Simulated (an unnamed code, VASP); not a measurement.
## AlAs: VASP beside the unnamed code

One calculation is typed for both programs; each brings its own data sets. How far apart do they land? The cell is taken from a series of runs on this material, whose earlier steps may have relaxed, scaled, displaced or heated it; both programs get it as it stands.

Program: the unnamed code. Level of theory: plane waves, with VASP 6.6.1 beside it; PBE. Results are calculated unless marked as measured.

## 1. The starting structure

Symmetry: I-4m2, No. 119, tetragonal system. The conventional cell has a = 4.212 Å, b = 4.212 Å, c = 5.503 Å, α = 90.00°, β = 90.00°, γ = 90.00°. Nearest to Al lie 4 As at 2.52 Å. Nearest to As lie 4 Al at 2.52 Å. Farther neighbours are not listed.

## 2. VASP: zone-centre phonons, PBE

Second derivatives magnify differences that forces hide, and they need a tight electronic threshold.

Lines of VASP's logs that name or quote its potential files are left out.

Contents of INCAR:

```
SYSTEM = AlAs
PREC = Accurate
ENCUT = 500
EDIFF = 1E-08
NELM = 120
ISMEAR = 0
SIGMA = 0.01
LREAL = .FALSE.
ALGO = Normal
GGA = PE
NBANDS = 10
LORBIT = 11
LWAVE = .FALSE.
LCHARG = .FALSE.
ISIF = 2
IBRION = 8
LEPSILON = .TRUE.
LASPH = .TRUE.
GGA_COMPAT = .FALSE.
EFERMI = MIDGAP
KPAR = 2
```

Contents of POSCAR:

```
AlAs
1.0
    0.0000000000      2.9785800520      2.7515792566
    2.9785800520      0.0000000000      2.7515792566
    2.9785800520      2.9785800520      0.0000000000
Al As
1 1
Direct
    0.0000000000      0.0000000000      0.0000000000
    0.7500000000      0.7500000000      0.7500000000
```

Contents of KPOINTS:

```
Automatic mesh
0
Gamma
12 12 12
0 0 0
```

PAW data sets: Al and As (PBE family, release 64).

On the command line:

```sh
$ mpirun -np 2 vasp_std
```

Numbers of over 12 decimals in the logs are rounded to 6 here.

What it wrote:

```text
[banner, memory and clock lines left out]
running    2 mpi-ranks, on    1 nodes
 distrk:  each k-point on    1 cores,    2 groups
 distr:  one band on    1 cores,    1 groups

 POSCAR found type information on POSCAR AlAs
 POSCAR found :  2 types and       2 ions
 LDA part: xc-table for (Slater+PW92), standard interpolation
 POSCAR, INCAR and KPOINTS ok, starting setup
 FFT: planning ... GRIDC
 FFT: planning ... GRID_SOFT
 FFT: planning ... GRID
 WAVECAR not read
 entering main loop
       N       E                     dE             d eps       ncg     rms          rms(c)
DAV:   1     0.133524271696E+02    0.13352E+02   -0.28803E+03  3276   0.573E+02
DAV:   2    -0.859764945289E+01   -0.21950E+02   -0.21133E+02  4190   0.859E+01
DAV:   3    -0.954730134551E+01   -0.94965E+00   -0.94814E+00  4080   0.188E+01
DAV:   4    -0.955457732334E+01   -0.72760E-02   -0.72753E-02  3864   0.192E+00
DAV:   5    -0.955470680432E+01   -0.12948E-03   -0.12948E-03  3900   0.245E-01    0.301E+00
DAV:   6    -0.937183329489E+01    0.18287E+00   -0.37820E-01  3450   0.231E+00    0.173E+00
DAV:   7    -0.934476754391E+01    0.27066E-01   -0.15791E-01  3856   0.164E+00    0.662E-01
DAV:   8    -0.934531407744E+01   -0.54653E-03   -0.11357E-02  3484   0.523E-01    0.116E-01
DAV:   9    -0.934541339957E+01   -0.99322E-04   -0.45893E-04  3860   0.126E-01    0.661E-02
DAV:  10    -0.934556571183E+01   -0.15231E-03   -0.23017E-04  3636   0.859E-02    0.993E-03
DAV:  11    -0.934556764631E+01   -0.19345E-05   -0.26370E-05  4040   0.215E-02    0.580E-03
DAV:  12    -0.934556788782E+01   -0.24151E-06   -0.19079E-06  3634   0.777E-03    0.218E-03
DAV:  13    -0.934556811767E+01   -0.22984E-06   -0.24244E-07  3728   0.271E-03    0.116E-03
DAV:  14    -0.934556809822E+01    0.19448E-07   -0.16598E-08  3776   0.661E-04    0.267E-04
DAV:  15    -0.934556810036E+01   -0.21439E-08   -0.23976E-09  1854   0.227E-04
   1 F= -.93455681E+01 E0= -.93455681E+01  d E =0.000000E+00
 Linear response reoptimize wavefunctions to high precision
DAV:   1    -0.934556810344E+01   -0.30831E-08   -0.21909E-10  2186   0.984E-05
DAV:   2    -0.934556810346E+01   -0.12051E-10   -0.26685E-11  1798   0.363E-05
 Linear response G [H, r] |phi>, progress :
  Direction:   1
       N       E                     dE             d eps       ncg     rms
RMM:   1    -0.416228439025E+02   -0.41623E+02    0.54048E+01  8410   0.442E+01
RMM:   2    -0.340536262757E+02    0.75692E+01   -0.35461E+00  5355   0.112E+01
RMM:   3    -0.340614616027E+02   -0.78353E-02   -0.74758E-02  5459   0.163E+00
RMM:   4    -0.340618257348E+02   -0.36413E-03   -0.21015E-03  5746   0.283E-01
RMM:   5    -0.340618093971E+02    0.16338E-04   -0.82664E-05  5717   0.596E-02
RMM:   6    -0.340618101807E+02   -0.78366E-06   -0.33933E-06  5914   0.141E-02
RMM:   7    -0.340618106698E+02   -0.48909E-06   -0.31702E-06  5891   0.352E-03
RMM:   8    -0.340618107061E+02   -0.36257E-07   -0.31876E-06  6130   0.961E-04
RMM:   9    -0.340618108582E+02   -0.15213E-06    0.13213E-05  5844   0.302E-04
RMM:  10    -0.340618114342E+02   -0.57600E-06    0.71074E-05  4621   0.132E-04
RMM:  11    -0.340618096189E+02    0.18153E-05    0.91513E-05  3331   0.939E-05
RMM:  12    -0.340618095552E+02    0.63740E-07    0.25609E-05  2707   0.896E-05
RMM:  13    -0.340618098627E+02   -0.30747E-06    0.12845E-05  2268   0.890E-05
RMM:  14    -0.340618099741E+02   -0.11147E-06    0.11513E-05  2036   0.888E-05
 Linear response G [H, r] |phi>, progress :
  Direction:   2
       N       E                     dE             d eps       ncg     rms
RMM:   1    -0.365926105996E+02   -0.36593E+02    0.76549E+01  8328   0.426E+01
RMM:   2    -0.303112447997E+02    0.62814E+01   -0.30700E+00  5367   0.106E+01
RMM:   3    -0.303232961536E+02   -0.12051E-01   -0.66367E-02  5490   0.154E+00
RMM:   4    -0.303236142010E+02   -0.31805E-03   -0.18967E-03  5776   0.270E-01
RMM:   5    -0.303236052600E+02    0.89410E-05   -0.68656E-05  5816   0.569E-02
RMM:   6    -0.303236058679E+02   -0.60792E-06    0.76779E-06  5973   0.135E-02
RMM:   7    -0.303236062092E+02   -0.34122E-06    0.92117E-06  5976   0.337E-03
RMM:   8    -0.303236061445E+02    0.64697E-07    0.94171E-06  6174   0.926E-04
RMM:   9    -0.303236060440E+02    0.10047E-06    0.25060E-05  5828   0.290E-04
RMM:  10    -0.303236056917E+02    0.35230E-06    0.54682E-05  4647   0.129E-04
RMM:  11    -0.303236082532E+02   -0.25615E-05    0.16529E-05  3473   0.913E-05
RMM:  12    -0.303236082276E+02    0.25607E-07   -0.84813E-06  2758   0.862E-05
RMM:  13    -0.303236080381E+02    0.18954E-06   -0.16516E-06  2198   0.853E-05
RMM:  14    -0.303236076619E+02    0.37617E-06   -0.69974E-08  1996   0.853E-05
 Linear response G [H, r] |phi>, progress :
  Direction:   3
       N       E                     dE             d eps       ncg     rms
RMM:   1    -0.376204353038E+02   -0.37620E+02    0.85513E+01  8159   0.438E+01
RMM:   2    -0.321878820791E+02    0.54326E+01   -0.31710E+00  5316   0.109E+01
[...]
RMM:   3    -0.126448194373E+01   -0.17005E-03   -0.20905E-04  5401   0.790E-02
RMM:   4    -0.126448424466E+01   -0.23009E-05   -0.72309E-06  5546   0.149E-02
RMM:   5    -0.126448434560E+01   -0.10093E-06   -0.35152E-07  5532   0.342E-03
RMM:   6    -0.126448434927E+01   -0.36756E-08   -0.20069E-09  5610   0.782E-04
[...]
RMM:   2    -0.126431208889E+01   -0.46841E-01   -0.14815E-02  9183   0.606E-01    0.151E+00
RMM:   3    -0.123425633871E+01    0.30056E-01   -0.29002E-02  9201   0.795E-01    0.875E-01
RMM:   4    -0.130423856572E+01   -0.69982E-01   -0.35885E-02  9179   0.946E-01    0.167E-01
RMM:   5    -0.133029303336E+01   -0.26054E-01   -0.15023E-03  9206   0.239E-01    0.276E-02
RMM:   6    -0.133123456856E+01   -0.94154E-03   -0.52807E-05  9620   0.395E-02    0.155E-02
RMM:   7    -0.133271904360E+01   -0.14845E-02   -0.26821E-05  9136   0.306E-02    0.194E-03
RMM:   8    -0.133275066549E+01   -0.31622E-04   -0.74319E-07  9852   0.381E-03    0.613E-04
RMM:   9    -0.133274899190E+01    0.16736E-05   -0.27408E-08  9493   0.185E-03    0.114E-04
RMM:  10    -0.133274943027E+01   -0.43837E-06    0.13379E-07  9980   0.321E-04    0.537E-05
RMM:  11    -0.133274825433E+01    0.11759E-05    0.17916E-07  8727   0.946E-05    0.144E-05
RMM:  12    -0.133274802880E+01    0.22554E-06    0.46943E-08  5336   0.283E-05    0.466E-06
 change of polarisation eV/A/(eV/A) component  3 :     0.907     0.203     2.403
 dielectric tensor                  component  3 :     3.361     0.752     9.907
 Linear response DOF=           4
 Linear response progress:
  Degree of freedom:   1/  4
       N       E                     dE             d eps       ncg     rms          rms(c)
RMM:   1    -0.712802573507E-02   -0.71280E-02    0.21797E-03 23702   0.544E-01
RMM:   2    -0.596388739920E-02    0.11641E-02   -0.52633E-04 14766   0.141E-01    0.442E-02
RMM:   3    -0.589414133301E-02    0.69746E-04   -0.19829E-05 15732   0.313E-02    0.280E-02
RMM:   4    -0.582630595191E-02    0.67835E-04   -0.16282E-05 15067   0.298E-02    0.205E-03
RMM:   5    -0.581678066001E-02    0.95253E-05   -0.50044E-07 16280   0.386E-03    0.102E-03
RMM:   6    -0.581156236949E-02    0.52183E-05   -0.93970E-08 15836   0.163E-03    0.374E-04
RMM:   7    -0.581092190727E-02    0.64046E-06   -0.87201E-09 16161   0.547E-04    0.110E-04
RMM:   8    -0.581085272073E-02    0.69187E-07    0.19916E-09 16367   0.160E-04    0.329E-05
RMM:   9    -0.581084591544E-02    0.68053E-08    0.44887E-09 16444   0.527E-05    0.626E-06
 first order change of Fermi-energy   0.10500E-04
 force on displaced ion       1 direction 1 :  -7.947  -0.000   0.000
 Born effective charge ion    1 direction 1 :   2.321   0.000   0.000
 Linear response progress:
  Degree of freedom:   2/  4
       N       E                     dE             d eps       ncg     rms          rms(c)
RMM:   1    -0.668025364805E-02   -0.66803E-02    0.10207E-03 13370   0.515E-01
RMM:   2    -0.571998128132E-02    0.96027E-03   -0.48933E-04  8654   0.138E-01    0.428E-02
RMM:   3    -0.562065009121E-02    0.99331E-04   -0.17689E-05  9160   0.315E-02    0.274E-02
RMM:   4    -0.550528658961E-02    0.11536E-03   -0.18197E-05  8775   0.324E-02    0.186E-03
RMM:   5    -0.549784484811E-02    0.74417E-05   -0.34500E-07  9466   0.364E-03    0.112E-03
RMM:   6    -0.549293568281E-02    0.49092E-05   -0.79864E-08  9136   0.169E-03    0.376E-04
RMM:   7    -0.549222436606E-02    0.71132E-06   -0.87781E-09  9362   0.592E-04    0.117E-04
RMM:   8    -0.549232028108E-02   -0.95915E-07   -0.10507E-09  9418   0.202E-04    0.213E-05
RMM:   9    -0.549230331379E-02    0.16967E-07   -0.59352E-11  9715   0.453E-05    0.865E-06
RMM:  10    -0.549231058782E-02   -0.72740E-08   -0.32497E-10  9858   0.138E-05    0.231E-06
 first order change of Fermi-energy   0.15220E-03
 force on displaced ion       1 direction 3 :   0.000   0.000  -7.761
 Born effective charge ion    1 direction 3 :   0.000   0.000   1.942
 Linear response progress:
  Degree of freedom:   3/  4
       N       E                     dE             d eps       ncg     rms          rms(c)
RMM:   1    -0.447727743562E-01   -0.44773E-01    0.89901E-02 22226   0.117E+00
RMM:   2    -0.448424870003E-01   -0.69713E-04   -0.87837E-04 15307   0.196E-01    0.831E-02
RMM:   3    -0.450291038720E-01   -0.18662E-03   -0.58977E-05 15789   0.410E-02    0.482E-02
RMM:   4    -0.454598434642E-01   -0.43074E-03   -0.51759E-05 15431   0.383E-02    0.602E-03
RMM:   5    -0.454550873623E-01    0.47561E-05   -0.16410E-06 16269   0.769E-03    0.219E-03
RMM:   6    -0.454474601647E-01    0.76272E-05   -0.44496E-08 16746   0.113E-03    0.121E-03
RMM:   7    -0.454442879773E-01    0.31722E-05   -0.37106E-08 16000   0.911E-04    0.764E-05
RMM:   8    -0.454445539388E-01   -0.26596E-06   -0.17135E-08 16822   0.174E-04    0.583E-05
RMM:   9    -0.454447255923E-01   -0.17165E-06   -0.15978E-08 16362   0.827E-05    0.825E-06
RMM:  10    -0.454447428792E-01   -0.17287E-07   -0.15263E-08 17673   0.136E-05    0.530E-06
RMM:  11    -0.454447559093E-01   -0.13030E-07   -0.10007E-09 16641   0.760E-06    0.109E-06
RMM:  12    -0.454447583328E-01   -0.24235E-08   -0.94880E-09 14706   0.416E-06    0.541E-07
 first order change of Fermi-energy   0.47836E-04
 force on displaced ion       2 direction 1 :  -7.943  -0.000  -0.000
 Born effective charge ion    2 direction 1 :  -2.329   0.000   0.000
 Linear response progress:
  Degree of freedom:   4/  4
       N       E                     dE             d eps       ncg     rms          rms(c)
RMM:   1    -0.444662289227E-01   -0.44466E-01    0.82949E-02 12802   0.115E+00
RMM:   2    -0.445449501702E-01   -0.78721E-04   -0.79837E-04  8942   0.187E-01    0.763E-02
RMM:   3    -0.447016260392E-01   -0.15668E-03   -0.42989E-05  9245   0.369E-02    0.448E-02
RMM:   4    -0.450789098320E-01   -0.37728E-03   -0.37549E-05  9099   0.346E-02    0.525E-03
RMM:   5    -0.450736340938E-01    0.52757E-05   -0.10669E-06  9489   0.625E-03    0.188E-03
RMM:   6    -0.450666543900E-01    0.69797E-05   -0.26489E-08  9716   0.986E-04    0.100E-03
RMM:   7    -0.450639338669E-01    0.27205E-05   -0.20522E-08  9305   0.908E-04    0.608E-05
RMM:   8    -0.450641693615E-01   -0.23549E-06   -0.86108E-10  9766   0.164E-04    0.586E-05
RMM:   9    -0.450642595623E-01   -0.90201E-07   -0.20241E-10  9615   0.727E-05    0.119E-05
RMM:  10    -0.450643141108E-01   -0.54548E-07   -0.61583E-11 10222   0.147E-05    0.461E-06
RMM:  11    -0.450643325031E-01   -0.18392E-07   -0.48640E-10  9836   0.667E-06    0.106E-06
RMM:  12    -0.450643310460E-01    0.14572E-08   -0.78370E-10  8426   0.369E-06    0.337E-07
 first order change of Fermi-energy   0.50607E-03
 force on displaced ion       2 direction 3 :   0.000   0.000  -7.760
 Born effective charge ion    2 direction 3 :   0.000   0.000  -1.953
 Born effective charges drift removed
 Linear response finished
```

Parts of OUTCAR (step 2):

```text
ion  position               nearest neighbor table
   1  0.000  0.000  0.000-   2 2.52   2 2.52   2 2.52   2 2.52
   2  0.750  0.750  0.750-   1 2.52   1 2.52   1 2.52   1 2.52

  LATTYP: Found a body centered tetragonal cell.
 ALAT       =     4.2123483062
 C/A-ratio  =     1.3064348229

 Subroutine GETGRP returns: Found  8 space group operations
 (whereof  8 operations were pure point group operations)

The static configuration has the point symmetry D_2d.

 Found    163 irreducible k-points:

   k-points           NKPTS =    163   k-points in BZ     NKDIM =    163   number of bands    NBANDS=     10

   dimension x,y,z NGX =    30 NGY =   30 NGZ =   32
   dimension x,y,z NGXF=    60 NGYF=   60 NGZF=   64

   ENCUT  =  500.0 eV  36.75 Ry    6.06 a.u.   7.39  7.39  7.68*2*pi/ulx,y,z

   NELECT =       8.0000    total number of electrons

 k-points in reciprocal lattice and weights: Automatic mesh
   0.00000000  0.00000000  0.00000000       0.001
   0.08333333 -0.00000000  0.00000000       0.005
   0.16666667  0.00000000  0.00000000       0.005
   0.25000000  0.00000000  0.00000000       0.005
   0.33333333 -0.00000000  0.00000000       0.005
   0.41666667  0.00000000  0.00000000       0.005
   0.50000000  0.00000000  0.00000000       0.002
   0.08333333  0.08333333  0.00000000       0.001
   0.16666667  0.08333333  0.00000000       0.005
[...]
-0.33333333  0.16666667  0.50000000       0.002
  -0.25000000  0.25000000  0.50000000       0.001

 average (electrostatic) potential at core
       1 -76.9210       2 -50.2078

  Total       -1.1016336     -1.1016336      0.0381825      0.0000000     -0.0000000      0.0000000
  in kB      -36.1507399    -36.1507399      1.2529817      0.0000000     -0.0000000      0.0000000
  external PRESSURE =     -23.6828327 kB  Pullay stress =       0.0000000 kB

  energy-cutoff  :      500.00
  volume of cell :       48.82
      direct lattice vectors                 reciprocal lattice vectors
     0.000000000  2.978580052  2.751579257    -0.167865221  0.167865221  0.181713828
     2.978580052  0.000000000  2.751579257     0.167865221 -0.167865221  0.181713828
     2.978580052  2.978580052  0.000000000     0.167865221  0.167865221 -0.181713828

 POSITION                                       TOTAL-FORCE (eV/Angst)
 -----------------------------------------------------------------------------------
      0.00000      0.00000      0.00000         0.000000      0.000000      0.000000
      4.46787      4.46787      4.12737        -0.000000     -0.000000     -0.000000
 -----------------------------------------------------------------------------------
    total drift:                                0.000001      0.000001     -0.000000

 MACROSCOPIC STATIC DIELECTRIC TENSOR (including local field effects in DFT)
 ------------------------------------------------------
          10.237861     0.000000     0.000000
           0.000000    10.237861     0.000000
           0.000000     0.000000     9.907291
 ------------------------------------------------------

 PIEZOELECTRIC TENSOR (including local field effects)  for field in x, y, z        (C/m^2)
          XX          YY          ZZ          XY          YZ          ZX
  --------------------------------------------------------------------------------
  x     0.00000     0.00000     0.00000     0.00000     0.66544     0.00000
  y     0.00000     0.00000     0.00000     0.00000     0.00000     0.66544
  z     0.00000     0.00000     0.00000     0.72201     0.00000     0.00000

 BORN EFFECTIVE CHARGES (including local field effects) (in |e|, cummulative output)
 ---------------------------------------------------------------------------------
 ion    1
    1     2.32652     0.00000     0.00000
    2     0.00000     2.32652     0.00000
    3     0.00000     0.00000     1.94746
 ion    2
    1    -2.32652     0.00000     0.00000
    2     0.00000    -2.32652     0.00000
    3     0.00000     0.00000    -1.94746

 Eigenvectors and eigenvalues of the dynamical matrix
 ----------------------------------------------------

   1 f  =    9.894349 THz    62.168027 2PiTHz  330.039951 cm-1    40.919720 meV
             X         Y         Z           dx          dy          dz
      0.000000  0.000000  0.000000     0.857518   -0.000000   -0.000000
      4.467870  4.467870  4.127369    -0.514453    0.000000    0.000000

   2 f  =    9.894349 THz    62.168027 2PiTHz  330.039951 cm-1    40.919720 meV
             X         Y         Z           dx          dy          dz
      0.000000  0.000000  0.000000     0.000000    0.857518    0.000000
      4.467870  4.467870  4.127369    -0.000000   -0.514453   -0.000000

   3 f  =    9.778359 THz    61.439243 2PiTHz  326.170956 cm-1    40.440026 meV
             X         Y         Z           dx          dy          dz
      0.000000  0.000000  0.000000     0.000000    0.000000   -0.857477
      4.467870  4.467870  4.127369    -0.000000   -0.000000    0.514522

   4 f/i=    0.000424 THz     0.002667 2PiTHz    0.014158 cm-1     0.001755 meV
             X         Y         Z           dx          dy          dz
      0.000000  0.000000  0.000000    -0.000000   -0.000000    0.514522
      4.467870  4.467870  4.127369    -0.000000   -0.000000    0.857477

   5 f/i=    0.001226 THz     0.007704 2PiTHz    0.040899 cm-1     0.005071 meV
             X         Y         Z           dx          dy          dz
      0.000000  0.000000  0.000000    -0.510254   -0.065594   -0.000000
      4.467870  4.467870  4.127369    -0.850520   -0.109336   -0.000000

   6 f/i=    0.001226 THz     0.007704 2PiTHz    0.040899 cm-1     0.005071 meV
             X         Y         Z           dx          dy          dz
      0.000000  0.000000  0.000000    -0.065594    0.510254    0.000000
      4.467870  4.467870  4.127369    -0.109336    0.850520    0.000000

 MACROSCOPIC STATIC DIELECTRIC TENSOR IONIC CONTRIBUTION
 ------------------------------------------------------
           2.524947     0.000000     0.000000
           0.000000     2.524947    -0.000000
           0.000000    -0.000000     1.811266
 ------------------------------------------------------

 ELASTIC MODULI CONTR FROM IONIC RELAXATION (kBar)
 Direction    XX          YY          ZZ          XY          YZ          ZX
 --------------------------------------------------------------------------------
 XX           0.0000      0.0000      0.0000      0.0000      0.0000      0.0000
 YY           0.0000      0.0000      0.0000      0.0000      0.0000      0.0000
 ZZ           0.0000      0.0000      0.0000      0.0000      0.0000      0.0000
 XY           0.0000      0.0000      0.0000   -143.6106      0.0000      0.0000
 YZ           0.0000      0.0000      0.0000      0.0000   -124.2986      0.0000
 ZX           0.0000      0.0000      0.0000      0.0000      0.0000   -113.9705
 --------------------------------------------------------------------------------

 PIEZOELECTRIC TENSOR IONIC CONTR  for field in x, y, z        (C/m^2)
          XX          YY          ZZ          XY          YZ          ZX
  --------------------------------------------------------------------------------
  x     0.00000     0.00000     0.00000     0.00000    -0.52715     0.00000
  y     0.00000     0.00000     0.00000     0.00000     0.00000    -0.50477
  z     0.00000     0.00000     0.00000    -0.47991     0.00000     0.00000
```

(Part 1 of 2 ends here.)

[Lines on the potential files, build, host, timing and source positions are cut from VASP's logs without a mark.]

[Logs are printed without paths, hosts, clocks, repeated set-up lines and the standing remarks that a program may print on its own settings, such as how far it seeks lower states.]

[Hosts, paths, dates, database ids (printed as entryN), source tags and the programs' standing remarks are cut or masked in the printed files.]

[VASP runs that did not converge can be left out without a line of their own.]
